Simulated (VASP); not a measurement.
# ZnPtC6N6 (Fm-3m) in VASP: single point with r2SCAN

Aim: the single point of ZnPtC6N6 with r2SCAN.

Program: VASP 6.6.1. These are calculated values, not measurements. Logs are shortened: lines on timing, memory, paths and dates and some standing lists are left out, and cuts for length are marked.

### 1 The structure

Symmetry: Fm-3m, No. 225, cubic system. Conventional cell: a = 10.522 Å, b = 10.522 Å, c = 10.522 Å, α = 90.00°, β = 90.00°, γ = 90.00°. Zn (site symmetry m-3m) is surrounded by 6 N at 2.15 Å. Pt (site symmetry m-3m) has 6 C at 2.03 Å as nearest neighbours. C (site symmetry 4mm) is surrounded by 1 N at 1.08 Å. N (site symmetry 4mm) has 1 C at 1.08 Å as nearest neighbours.

### 2 Single point, r2SCAN

Contents of POSCAR:

```
ZnPtC6N6
1.0
    0.0000000000      5.2610000000      5.2610000000
    5.2610000000      0.0000000000      5.2610000000
    5.2610000000      5.2610000000      0.0000000000
Zn Pt C N
1 1 6 6
Direct
    0.5000000000      0.5000000000      0.5000000000
    0.0000000000      0.0000000000      0.0000000000
    0.1929000000      0.1929000000      0.8071000000
    0.8071000000      0.8071000000      0.1929000000
    0.8071000000      0.1929000000      0.1929000000
    0.1929000000      0.8071000000      0.8071000000
    0.1929000000      0.8071000000      0.1929000000
    0.8071000000      0.1929000000      0.8071000000
    0.2957000000      0.2957000000      0.7043000000
    0.7043000000      0.7043000000      0.2957000000
    0.7043000000      0.2957000000      0.2957000000
    0.2957000000      0.7043000000      0.7043000000
    0.2957000000      0.7043000000      0.2957000000
    0.7043000000      0.2957000000      0.7043000000
```

Contents of INCAR.step1:

```
PREC = Accurate
ENCUT = 520
ISMEAR = -1
SIGMA = 0.1
LREAL = False
LASPH = True
NELM = 100
NBANDS = 51
GGA = PE
ALGO = Normal
EDIFF = 1E-4
LWAVE = True
LCHARG = False
```

Contents of INCAR.step2:

```
PREC = Accurate
ENCUT = 520
EDIFF = 1E-6
ISMEAR = -1
SIGMA = 0.1
LREAL = False
LASPH = True
NELM = 100
ALGO = Normal
ISIF = 2
LWAVE = False
LCHARG = False
METAGGA = R2SCAN
LMIXTAU = True
NBANDS = 51
ISTART = 1
```

Contents of KPOINTS:

```
regular mesh
0
Gamma
  4 4 4
```

Potentials or basis: VASP PAW PBE potentials, release 64 (Zn, Pt, C, N).

Command:

```console
cat potpaw_PBE.64/Zn/POTCAR potpaw_PBE.64/Pt/POTCAR potpaw_PBE.64/C/POTCAR potpaw_PBE.64/N/POTCAR > POTCAR
cp INCAR.step1 INCAR
mpirun -np 1 vasp_std > vasp.out
cp INCAR.step2 INCAR
mpirun -np 1 vasp_std > vasp.out
```

OUTCAR:

```text
PREC = Accurate
   ENCUT = 520
   EDIFF = 1E-6
   ISMEAR = -1
   LREAL = False
   LASPH = True
   NELM = 100
   ISIF = 2
   METAGGA = R2SCAN
   ISTART = 1

 ion  position               nearest neighbor table
   1  0.500  0.500  0.500-   9 2.15  10 2.15  11 2.15  12 2.15  13 2.15  14 2.15
   2  0.000  0.000  0.000-   3 2.03   4 2.03   5 2.03   6 2.03   7 2.03   8 2.03
   3  0.193  0.193  0.807-   9 1.08   2 2.03
   4  0.807  0.807  0.193-  10 1.08   2 2.03
   5  0.807  0.193  0.193-  11 1.08   2 2.03
   6  0.193  0.807  0.807-  12 1.08   2 2.03
   7  0.193  0.807  0.193-  13 1.08   2 2.03
   8  0.807  0.193  0.807-  14 1.08   2 2.03
   9  0.296  0.296  0.704-   3 1.08   1 2.15
  10  0.704  0.704  0.296-   4 1.08   1 2.15
  11  0.704  0.296  0.296-   5 1.08   1 2.15
  12  0.296  0.704  0.704-   6 1.08   1 2.15
  13  0.296  0.704  0.296-   7 1.08   1 2.15
  14  0.704  0.296  0.704-   8 1.08   1 2.15

  LATTYP: Found a face centered cubic cell.
 ALAT       =    10.5220000000

  Lattice vectors:

 A1 = (   0.0000000000,   5.2610000000,   5.2610000000)
 A2 = (   5.2610000000,   0.0000000000,   5.2610000000)
 A3 = (   5.2610000000,   5.2610000000,   0.0000000000)

Analysis of symmetry for initial positions (statically):
=====================================================================
 Subroutine PRICEL returns:
 Original cell was already a primitive cell.

 Routine SETGRP: Setting up the symmetry group for a
 face centered cubic supercell.

 Subroutine GETGRP returns: Found 48 space group operations
 (whereof 48 operations were pure point group operations)
 out of a pool of 48 trial point group operations.

The static configuration has the point symmetry O_h .

Analysis of symmetry for dynamics (positions and initial velocities):
=====================================================================
 Subroutine PRICEL returns:
 Original cell was already a primitive cell.

 Routine SETGRP: Setting up the symmetry group for a
 face centered cubic supercell.

 Subroutine GETGRP returns: Found 48 space group operations
 (whereof 48 operations were pure point group operations)
 out of a pool of 48 trial point group operations.

The dynamic configuration has the point symmetry O_h .

 Subroutine INISYM returns: Found 48 space group operations
 (whereof 48 operations are pure point group operations),
 and found     1 'primitive' translations

----------------------------------------------------------------------------------------

                                     Primitive cell

  volume of cell :     291.2292

  direct lattice vectors                    reciprocal lattice vectors
     0.000000000  5.261000000  5.261000000    -0.095038966  0.095038966  0.095038966
     5.261000000  0.000000000  5.261000000     0.095038966 -0.095038966  0.095038966
     5.261000000  5.261000000  0.000000000     0.095038966  0.095038966 -0.095038966

  length of vectors
     7.440177552  7.440177552  7.440177552     0.164612318  0.164612318  0.164612318

  position of ions in fractional coordinates (direct lattice)
     0.500000000  0.500000000  0.500000000
     0.000000000  0.000000000  0.000000000
     0.192900000  0.192900000  0.807100000
     0.807100000  0.807100000  0.192900000
     0.807100000  0.192900000  0.192900000
     0.192900000  0.807100000  0.807100000
     0.192900000  0.807100000  0.192900000
     0.807100000  0.192900000  0.807100000
     0.295700000  0.295700000  0.704300000
     0.704300000  0.704300000  0.295700000
     0.704300000  0.295700000  0.295700000
     0.295700000  0.704300000  0.704300000
     0.295700000  0.704300000  0.295700000
     0.704300000  0.295700000  0.704300000

  ion indices of the primitive-cell ions
   primitive index   ion index
                 1           1
                 2           2
                 3           3
                 4           4
                 5           5
                 6           6
                 7           7
                 8           8
                 9           9
                10          10
                11          11
                12          12
                13          13
                14          14

----------------------------------------------------------------------------------------

 KPOINTS: regular mesh

Automatic generation of k-mesh.
 Grid dimensions read from file:
 generate k-points for:    4    4    4

 Generating k-lattice:

  Cartesian coordinates                     Fractional coordinates (reciprocal lattice)
    -0.023759741  0.023759741  0.023759741     0.250000000  0.000000000  0.000000000
     0.023759741 -0.023759741  0.023759741     0.000000000  0.250000000  0.000000000
     0.023759741  0.023759741 -0.023759741     0.000000000  0.000000000  0.250000000

  Length of vectors
     0.041153079  0.041153079  0.041153079

  Shift w.r.t. Gamma in fractional coordinates (k-lattice)
     0.000000000  0.000000000  0.000000000

 Subroutine IBZKPT returns following result:
 ===========================================

 Found      8 irreducible k-points:

 Following reciprocal coordinates:
            Coordinates               Weight
  0.000000  0.000000  0.000000      1.000000
  0.250000  0.000000  0.000000      8.000000
  0.500000  0.000000  0.000000      4.000000
  0.250000  0.250000  0.000000      6.000000
  0.500000  0.250000  0.000000     24.000000
 -0.250000  0.250000  0.000000     12.000000
  0.500000  0.500000  0.000000      3.000000
 -0.250000  0.500000  0.250000      6.000000
   k-points           NKPTS =      8   k-points in BZ     NKDIM =      8   number of bands    NBANDS=     51
   number of dos      NEDOS =    301   number of ions     NIONS =     14
   total plane-waves  NPLWV = 175616
   dimension x,y,z NGX =    56 NGY =   56 NGZ =   56
   dimension x,y,z NGXF=   112 NGYF=  112 NGZF=  112
   ions per type =               1   1   6   6
   NGX,Y,Z   is equivalent  to a cutoff of  12.51, 12.51, 12.51 a.u.
   NGXF,Y,Z  is equivalent  to a cutoff of  25.03, 25.03, 25.03 a.u.
 SYSTEM =  unknown system
   PREC   = accura    normal or accurate (medium, high low for compatibility)
   ISTART =      1    job   : 0-new  1-cont  2-samecut
   ICHARG =      0    charge: 1-file 2-atom 10-const
   ISPIN  =      1    spin polarized calculation?
   LNONCOLLINEAR =      F non collinear calculations
   LSORBIT =      F    spin-orbit coupling
   LASPH  =      T    aspherical Exc in radial PAW
   ENCUT  =  520.0 eV  38.22 Ry    6.18 a.u.  13.83 13.83 13.83*2*pi/ulx,y,z
   NELM   =    100;   NELMIN=  2; NELMDL=  0     # of ELM steps
   EDIFF  = 0.1E-05   stopping-criterion for ELM
   LREAL  =      F    real-space projection
   EDIFFG = 0.1E-04   stopping-criterion for IOM
   NSW    =      0    number of steps for IOM
   IBRION =     -1    ionic relax: 0-MD 1-quasi-New 2-CG
   NFREE  =      0    steps in history (QN), initial steepest desc. (CG)
   ISIF   =      2    stress and relaxation
   ISYM   =      2    0-nonsym 1-usesym 2-fastsym
   POTIM  = 0.5000    time-step for ionic-motion
   TEBEG  =    0.0;   TEEND  =   0.0 temperature during run
   PSTRESS=    0.0 pullay stress
   NELECT =      76.0000    total number of electrons
   NUPDOWN=      -1.0000    fix difference up-down
   EMIN   =  10.00;   EMAX   =-10.00  energy-range for DOS
   EFERMI =   0.00;   METHOD = LEGACY
   ISMEAR =    -1;   SIGMA  =   0.10  broadening in eV -4-tet -1-fermi 0-gaus
   EFERMI_NEDOS =   21; number of points for ismear=-14 and -15
   IALGO  =     38    algorithm
   IMIX   =      4    mixing-type and parameters
     AMIX     =   0.40;   BMIX     =  1.00
     AMIX_MAG =   1.60;   BMIX_MAG =  1.00
  volume/ion in A,a.u.               =      20.80       140.38
  Fermi-wavevector in a.u.,A,eV,Ry     =   1.046167  1.976969 14.891109  1.094466
  Thomas-Fermi vector in A             =   2.180994
   LORBIT       =      0    0 simple, 1 ext, 2 COOP (PROOUT), +10 PAW based schemes
   METAGGA = R2SCAN    functional components
   LHFCALC =     F    Hartree Fock is set to
   AEXX    =    0.0000 exact exchange contribution
   IVDW    =     0    specifies the selected vdW correction
   LEPSILON=     F    determine dielectric tensor
   LRPA    =     F    only Hartree local field effects (RPA)
 non-spin polarized calculation
  energy-cutoff  :      520.00
  volume of cell :      291.23
 maximum number of plane-waves:      7884
   NGX = 27   NGY = 27   NGZ = 27

 number of electron      76.0000009 magnetization

 Free energy of the ion-electron system (eV)
  ---------------------------------------------------
  ext. energy  EPLUGINS =         0.00000000
  ---------------------------------------------------
  free energy    TOTEN  =      -168.27866887 eV

  energy without entropy =     -168.27866887  energy(sigma->0) =     -168.27866887

 E-fermi :  -1.5057     XC(G=0):  -7.0321

 val. band max:       -3.8936695836   @ k =   0.5000   0.0000   0.0000
 cond. band min:       1.6385218453   @ k =   0.5000   0.5000   0.0000
 fundamental gap:      5.5321914289
 Fermi energy:        -1.5056749188

 k-point     1 :       0.0000    0.0000    0.0000
  band No.  band energies     occupation
      1     -21.1842      2.00000
      2     -21.0127      2.00000
      3     -21.0127      2.00000
      4     -21.0127      2.00000
      5     -20.9646      2.00000
      6     -20.9646      2.00000
[... 42 lines left out ...]
     49       4.7409      0.00000
     50       4.7409      0.00000
[... 369 lines left out ...]
     49       4.7517      0.00000
     50       5.1893      0.00000
 [bands above 50 left out]

------------------------ aborting loop because EDIFF is reached ----------------------------------------

  FORCE on cell =-STRESS in cart. coord.  units (eV):
  Direction    XX          YY          ZZ          XY          YZ          ZX
  --------------------------------------------------------------------------------------
  -------------------------------------------------------------------------------------
  Total       22.7609119     22.7609119     22.7609119     -0.0000000     -0.0000000      0.0000000
  in kB      125.2175897    125.2175897    125.2175897     -0.0000000     -0.0000000      0.0000000
  external PRESSURE =     125.2175897 kB  Pullay stress =       0.0000000 kB

 VOLUME and BASIS-vectors are now :
 -----------------------------------------------------------------------------
  energy-cutoff  :      520.00
  volume of cell :      291.23
      direct lattice vectors                 reciprocal lattice vectors
     0.000000000  5.261000000  5.261000000    -0.095038966  0.095038966  0.095038966
     5.261000000  0.000000000  5.261000000     0.095038966 -0.095038966  0.095038966
     5.261000000  5.261000000  0.000000000     0.095038966  0.095038966 -0.095038966

 POSITION                                       TOTAL-FORCE (eV/Angst)
 -----------------------------------------------------------------------------------
      5.26100      5.26100      5.26100        -0.000000      0.000000      0.000000
      0.00000      0.00000      0.00000         0.000000      0.000000     -0.000000
      5.26100      5.26100      2.02969         0.000000      0.000000    -12.202802
      5.26100      5.26100      8.49231         0.000000      0.000000     12.202802
      2.02969      5.26100      5.26100       -12.202802      0.000000      0.000000
      8.49231      5.26100      5.26100        12.202802      0.000000      0.000000
      5.26100      2.02969      5.26100         0.000000    -12.202802      0.000000
      5.26100      8.49231      5.26100         0.000000     12.202802      0.000000
      5.26100      5.26100      3.11136         0.000000      0.000000     11.944880
      5.26100      5.26100      7.41064         0.000000      0.000000    -11.944880
      3.11136      5.26100      5.26100        11.944880      0.000000      0.000000
      7.41064      5.26100      5.26100       -11.944880      0.000000      0.000000
      5.26100      3.11136      5.26100         0.000000     11.944880      0.000000
      5.26100      7.41064      5.26100         0.000000    -11.944880      0.000000
 -----------------------------------------------------------------------------------
    total drift:                                0.000000     -0.000000      0.000000

  FREE ENERGIE OF THE ION-ELECTRON SYSTEM (eV)
  ---------------------------------------------------
  free  energy   TOTEN  =      -168.2786688732 eV

  energy  without entropy=     -168.2786688731  energy(sigma->0) =     -168.27866887
```

Wall time 12 min (1 thread of Intel Xeon Platinum 8488C (Sapphire Rapids), shared host); peak memory 0.54 GiB.

What came out:

* Free energy: -168.2787 eV
* Pressure: 12.5 GPa
* Largest force: 12.203 eV/Å
* Band gap on the k mesh: 5.53 eV, indirect (least direct gap 5.66 eV)

Forces in eV/Å, atoms in the order of the input:
```
Zn    0.000   0.000   0.000
Pt    0.000   0.000   0.000
C     0.000   0.000 -12.203
C     0.000   0.000  12.203
C   -12.203   0.000   0.000
C    12.203   0.000   0.000
C     0.000 -12.203   0.000
C     0.000  12.203   0.000
N     0.000   0.000  11.945
N     0.000   0.000 -11.945
N    11.945   0.000   0.000
N   -11.945   0.000   0.000
N     0.000  11.945   0.000
N     0.000 -11.945   0.000
```

Levels at points of the mesh, in eV from the valence-band top:
```
           k point  band 34  band 35  band 36  band 37  band 38  band 39  band 40  band 41  band 42  band 43
(0.00, 0.00, 0.00)    -1.02    -1.02    -1.02    -0.36    -0.36     5.74     5.74     7.56     7.56     7.56
(0.50, 0.00, 0.00)    -0.90    -0.89    -0.89     0.00     0.00     5.66     5.66     7.29     7.68     7.68
(0.50, 0.50, 0.00)    -1.03    -0.71    -0.71    -0.36    -0.26     5.53     5.78     7.46     7.76     7.88
```

Caveat: the standard files for N, O and F lose accuracy on very short bonds; the PAW data sets were made with another functional, which shifts forces and pressure a little; spin-orbit coupling is left out, which moves the levels of the heavy elements. A k mesh can miss the band edges.
